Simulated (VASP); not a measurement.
NaB2Pt6 (a cell with a defect), 9 atoms in the cell. The cell holds a defect, 9 atoms: a = 5.491 Å, b = 5.491 Å, c = 5.449 Å, α = 90.00°, β = 90.00°, γ = 60.00°. 

| Property | Result |
| --- | --- |
| Program | VASP 6.6.1 |
| Task | single point |
| Functional | PBE |
| Potentials or basis | VASP PAW PBE potentials, release 64 (B, Pt, Na_pv) |
| Cutoff | 520 eV |
| k mesh | 3 × 3 × 3 |
| Occupations | gaussian, width 0.1 eV |
| Spin | no spin polarisation |
| Dipole correction | no |
| Further INCAR settings | ALGO = Normal; EDIFF = 1e-06; NBANDS = 46 |

Potentials or basis: VASP PAW PBE potentials, release 64 (B, Pt, Na_pv).

Launch:

```sh
$ cat potpaw_PBE.64/B/POTCAR potpaw_PBE.64/Pt/POTCAR potpaw_PBE.64/Na_pv/POTCAR > POTCAR
$ mpirun -np 1 vasp_std > vasp.out
```

Hardware: 1 thread of Intel(R) Xeon(R) 6975P-C (Granite Rapids), with other jobs on the host.

**Question.** Estimate the wall time of this run.

**Answer.** It took 27 s on 1 thread of Intel(R) Xeon(R) 6975P-C (Granite Rapids), on a shared host, peak memory 0.26 GiB. Counts: scf iterations 15, k points 6.
